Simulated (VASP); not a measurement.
# Sr6Cd2O7 (a cell with a defect) in VASP: relaxation of the atoms with PBE

Aim: the relaxation of the atoms of Sr6Cd2O7 (a cell with a defect) with PBE.

Everything below comes from runs of VASP 6.6.1. Logs are shortened: lines on timing, memory, paths and dates and some standing lists are left out, and cuts for length are marked.

### Step 1. The cell of the first run

The cell holds a defect, 15 atoms: a = 7.209 Å, b = 7.209 Å, c = 7.209 Å, α = 60.00°, β = 60.00°, γ = 60.00°.

### Step 2. Relaxation of the atoms, PBE (atoms taken out)

INCAR

```
ALGO = Normal ; EDIFF = 1E-7
EDIFFG = -0.02 ; ENCUT = 520
GGA = PE ; GGA_COMPAT = F
IBRION = 2 ; ISIF = 2
ISMEAR = 0 ; KPAR = 4
LASPH = T ; LCHARG = F
LREAL = F ; LWAVE = F
NELECT = 124.0 ; NELM = 120
NELMIN = 4 ; NSW = 70
PREC = Accurate ; SIGMA = 0.05
```

KPOINTS

```
k-points
0
Gamma
  4 4 4
```

POSCAR

```
Sr6Cd2O7
1.0
   -5.0977042885      5.0977042885      0.0000000000
    0.0000000000      5.0977042885     -5.0977042885
   -5.0977042885      0.0000000000     -5.0977042885
Sr Cd O
6 2 7
Direct
    0.5000000000      0.5000000000      1.0000000000
    0.0000000000      0.0000000000      0.5000000000
    0.5000000000      0.0000000000      0.0000000000
    0.0000000000      0.5000000000      0.5000000000
    0.0000000000      0.5000000000      1.0000000000
    0.5000000000      0.0000000000      0.5000000000
    0.5000000000      0.5000000000      0.5000000000
    0.0000000000      0.0000000000      0.0000000000
    0.2500000000      0.7500000000      1.2500000000
    0.2500000000      0.2500000000      0.2500000000
    0.7500000000      0.2500000000      0.7500000000
    0.7500000000      0.7500000000      0.2500000000
    0.2500000000      0.2500000000      0.7500000000
    0.7500000000      0.2500000000      0.2500000000
    0.2500000000      0.7500000000      0.7500000000
```

Potentials or basis: VASP PAW PBE potentials, release 64 (Sr_sv, Cd, O).

The run is started by

```bash
> cat potpaw_PBE.64/Sr_sv/POTCAR potpaw_PBE.64/Cd/POTCAR potpaw_PBE.64/O/POTCAR > POTCAR
> mpirun -np 4 vasp_std > vasp.out
```

OUTCAR:

```text
EDIFF = 1E-7
   EDIFFG = -0.02
   ENCUT = 520
   GGA = PE
   IBRION = 2
   ISIF = 2
   ISMEAR = 0
   LASPH = T
   LREAL = F
   NELECT = 124.0
   NELM = 120
   NELMIN = 4
   NSW = 70
   PREC = Accurate

 ion  position               nearest neighbor table
   1  0.500  0.500  0.000-   9 2.55  10 2.55  11 2.55  14 2.55  15 2.55   7 3.60   3 3.60   5 3.60
                             4 3.60   6 3.60   7 3.60   3 3.60   6 3.60   8 3.60   4 3.60   5 3.60
   2  0.000  0.000  0.500-   9 2.55  10 2.55  11 2.55  14 2.55  15 2.55   8 3.60   4 3.60   6 3.60
                             3 3.60   5 3.60   8 3.60   4 3.60   5 3.60   7 3.60   3 3.60   6 3.60
   3  0.500  0.000  0.000-   9 2.55  10 2.55  11 2.55  12 2.55  13 2.55   8 3.60   1 3.60   6 3.60
                             2 3.60   6 3.60   7 3.60   1 3.60   5 3.60   7 3.60   2 3.60   5 3.60
   4  0.000  0.500  0.500-   9 2.55  10 2.55  11 2.55  12 2.55  13 2.55   7 3.60   2 3.60   5 3.60
                             1 3.60   5 3.60   8 3.60   2 3.60   6 3.60   8 3.60   1 3.60   6 3.60
   5  0.000  0.500  0.000-  10 2.55  12 2.55  13 2.55  14 2.55  15 2.55   8 3.60   1 3.60   4 3.60
                             2 3.60   4 3.60   7 3.60   2 3.60   3 3.60   8 3.60   1 3.60   3 3.60
   6  0.500  0.000  0.500-  10 2.55  12 2.55  13 2.55  14 2.55  15 2.55   7 3.60   2 3.60   3 3.60
                             1 3.60   3 3.60   8 3.60   1 3.60   4 3.60   7 3.60   2 3.60   4 3.60
   7  0.500  0.500  0.500-   9 2.55  11 2.55  12 2.55  13 2.55  14 2.55  15 2.55   1 3.60   4 3.60
                             6 3.60   1 3.60   3 3.60   5 3.60   2 3.60   3 3.60   6 3.60   2 3.60
   8  0.000  0.000  0.000-   9 2.55  11 2.55  12 2.55  13 2.55  14 2.55  15 2.55   2 3.60   3 3.60
                             5 3.60   2 3.60   4 3.60   6 3.60   1 3.60   4 3.60   5 3.60   1 3.60
   9  0.250  0.750  0.250-   1 2.55   2 2.55   3 2.55   4 2.55   7 2.55   8 2.55
  10  0.250  0.250  0.250-   1 2.55   2 2.55   3 2.55   4 2.55   5 2.55   6 2.55
  11  0.750  0.250  0.750-   1 2.55   2 2.55   3 2.55   4 2.55   7 2.55   8 2.55
  12  0.750  0.750  0.250-   3 2.55   4 2.55   5 2.55   6 2.55   7 2.55   8 2.55
  13  0.250  0.250  0.750-   3 2.55   4 2.55   5 2.55   6 2.55   7 2.55   8 2.55
  14  0.750  0.250  0.250-   1 2.55   2 2.55   5 2.55   6 2.55   7 2.55   8 2.55
  15  0.250  0.750  0.750-   1 2.55   2 2.55   5 2.55   6 2.55   7 2.55   8 2.55

  LATTYP: Found a face centered cubic cell.
 ALAT       =    10.1954085770

  Lattice vectors:

 A1 = (  -5.0977042885,   5.0977042885,   0.0000000000)
 A2 = (   0.0000000000,   5.0977042885,  -5.0977042885)
 A3 = (  -5.0977042885,   0.0000000000,  -5.0977042885)

Analysis of symmetry for initial positions (statically):
=====================================================================
 Subroutine PRICEL returns:
 Original cell was already a primitive cell.

 Routine SETGRP: Setting up the symmetry group for a
 face centered cubic supercell.

 Subroutine GETGRP returns: Found 48 space group operations
 (whereof 24 operations were pure point group operations)
 out of a pool of 48 trial point group operations.

The static configuration has the point symmetry T_d .
[... 125 lines left out ...]
   LREAL  =      F    real-space projection
   EDIFFG = -.2E-01   stopping-criterion for IOM
   NSW    =     70    number of steps for IOM
   IBRION =      2    ionic relax: 0-MD 1-quasi-New 2-CG
   NFREE  =      1    steps in history (QN), initial steepest desc. (CG)
   ISIF   =      2    stress and relaxation
   ISYM   =      2    0-nonsym 1-usesym 2-fastsym
   POTIM  = 0.5000    time-step for ionic-motion
   TEBEG  =    0.0;   TEEND  =   0.0 temperature during run
   PSTRESS=    0.0 pullay stress
   NELECT =     124.0000    total number of electrons
   NUPDOWN=      -1.0000    fix difference up-down
   EMIN   =  10.00;   EMAX   =-10.00  energy-range for DOS
   EFERMI =   0.00;   METHOD = LEGACY
   ISMEAR =     0;   SIGMA  =   0.05  broadening in eV -4-tet -1-fermi 0-gaus
   EFERMI_NEDOS =   21; number of points for ismear=-14 and -15
   IALGO  =     38    algorithm
   IMIX   =      4    mixing-type and parameters
     AMIX     =   0.40;   BMIX     =  1.00
     AMIX_MAG =   1.60;   BMIX_MAG =  1.00
  volume/ion in A,a.u.               =      17.66       119.20
  Fermi-wavevector in a.u.,A,eV,Ry     =   1.271054  2.401944 21.981286  1.615579
  Thomas-Fermi vector in A             =   2.404008
   LORBIT       =      0    0 simple, 1 ext, 2 COOP (PROOUT), +10 PAW based schemes
   GGA     = PE    functional components
   LHFCALC =     F    Hartree Fock is set to
   AEXX    =    0.0000 exact exchange contribution
   IVDW    =     0    specifies the selected vdW correction
   LEPSILON=     F    determine dielectric tensor
   LRPA    =     F    only Hartree local field effects (RPA)
 conjugate gradient relaxation of ions
 non-spin polarized calculation
 Gauss-broadening in eV      SIGMA  =   0.05
  energy-cutoff  :      520.00
  volume of cell :      264.94
 maximum number of plane-waves:      7165
 NGX is ok and might be reduce to    54
   NGX = 27   NGY = 27   NGZ = 27

--------------------------------------- Ionic step        1  -------------------------------------------

 number of electron     124.0000034 magnetization

 Free energy of the ion-electron system (eV)
  ---------------------------------------------------
  ext. energy  EPLUGINS =         0.00000000
  ---------------------------------------------------
  free energy    TOTEN  =       -82.81250095 eV

  energy without entropy =      -82.81244175  energy(sigma->0) =      -82.81247135

------------------------ aborting loop because EDIFF is reached ----------------------------------------

  FORCE on cell =-STRESS in cart. coord.  units (eV):
  Direction    XX          YY          ZZ          XY          YZ          ZX
  --------------------------------------------------------------------------------------
  -------------------------------------------------------------------------------------
  Total      -12.7765973    -12.7765973    -12.7765973     -0.0000000      0.0000000      0.0000000
  in kB      -77.2630548    -77.2630548    -77.2630548     -0.0000000      0.0000000      0.0000000
  external PRESSURE =     -77.2630548 kB  Pullay stress =       0.0000000 kB
[... 85 lines left out ...]
--------------------------------------- Ionic step        3  -------------------------------------------

 number of electron     124.0000034 magnetization

 Free energy of the ion-electron system (eV)
  ---------------------------------------------------
  ext. energy  EPLUGINS =         0.00000000
  ---------------------------------------------------
  free energy    TOTEN  =       -83.27415415 eV

  energy without entropy =      -83.27415414  energy(sigma->0) =      -83.27415414

 E-fermi :   2.0650     XC(G=0):  -9.8100

 val. band max:        1.8836060649   @ k =   0.5000   0.5000   0.0000
 cond. band min:       2.2389217464   @ k =   0.0000   0.0000   0.0000
 fundamental gap:      0.3553156816
 Fermi energy:         2.0649792467

 k-point     1 :       0.0000    0.0000    0.0000
  band No.  band energies     occupation
      1     -31.0954      2.00000
      2     -30.9833      2.00000
      3     -30.9833      2.00000
      4     -30.9833      2.00000
      5     -30.9352      2.00000
      6     -30.9352      2.00000
[... 647 lines left out ...]
  FREE ENERGIE OF THE ION-ELECTRON SYSTEM (eV)
  ---------------------------------------------------
  free  energy   TOTEN  =       -83.2741541468 eV

  energy  without entropy=      -83.2741541418  energy(sigma->0) =      -83.27415414

 reached required accuracy - stopping structural energy minimisation
```

OSZICAR:

```text
N       E                     dE             d eps       ncg     rms          rms(c)
DAV:   1     0.977886690239E+03    0.97789E+03   -0.65122E+04  1184   0.162E+03
DAV:   2    -0.403256036954E+01   -0.98192E+03   -0.93992E+03  1376   0.399E+02
DAV:   3    -0.966380682976E+02   -0.92606E+02   -0.91971E+02  1496   0.115E+02
[... 37 lines left out ...]
DAV:   7    -0.832741532909E+02   -0.18852E-05   -0.13527E-05  1328   0.147E-02    0.826E-03
DAV:   8    -0.832741535575E+02   -0.26660E-06   -0.56470E-06  1436   0.616E-03    0.366E-03
DAV:   9    -0.832741540872E+02   -0.52967E-06   -0.11533E-06  1194   0.354E-03    0.254E-03
DAV:  10    -0.832741541987E+02   -0.11154E-06   -0.12996E-07   954   0.110E-03    0.880E-04
DAV:  11    -0.832741541468E+02    0.51903E-07   -0.75541E-08   812   0.833E-04
   3 F= -.83274154E+02 E0= -.83274154E+02  d E =-.461653E+00
```

Run time: 4.2 min. Hardware: 4 MPI ranks of Intel Xeon Platinum 8259CL at 2.50GHz (Skylake/Cascade Lake), shared host; peak memory 0.51 GiB.

What came out:

| Property | Result |
| --- | --- |
| Free energy | -83.2742 eV |
| Energy gained by relaxing | 30.8 meV/atom |
| Ionic steps | 3 |

Step by step:
| step | energy change (eV) | largest force (eV/Å) | pressure (GPa) |
| --- | --- | --- | --- |
| 1 | 0.0000 | 1.4881 | -7.73 |
| 2 | -0.4231 | 0.4509 | -6.54 |
| 3 | -0.4617 | 0.0017 | -6.01 |

Final structure:
```
Sr Cd O
1.0
    -5.09770    5.09770    0.00000
     0.00000    5.09770   -5.09770
    -5.09770    0.00000   -5.09770
Sr Cd O
6 2 7
Direct
  0.49018 0.49018 0.00982
  0.00982 0.00982 0.49018
  0.49018 0.00982 0.00982
  0.00982 0.49018 0.49018
  0.00982 0.49018 0.00982
  0.49018 0.00982 0.49018
  0.50000 0.50000 0.50000
  0.00000 0.00000 0.00000
  0.25000 0.75000 0.25000
  0.25000 0.25000 0.25000
  0.75000 0.25000 0.75000
  0.75000 0.75000 0.25000
  0.25000 0.25000 0.75000
  0.75000 0.25000 0.25000
  0.25000 0.75000 0.75000
```

Caveat: the cell carries a net charge on a neutralising background, which shifts energy and pressure; the cell differs from its parent crystal (atoms taken out); the cell is charged against a uniform background, so pressure and absolute levels hang on convention.
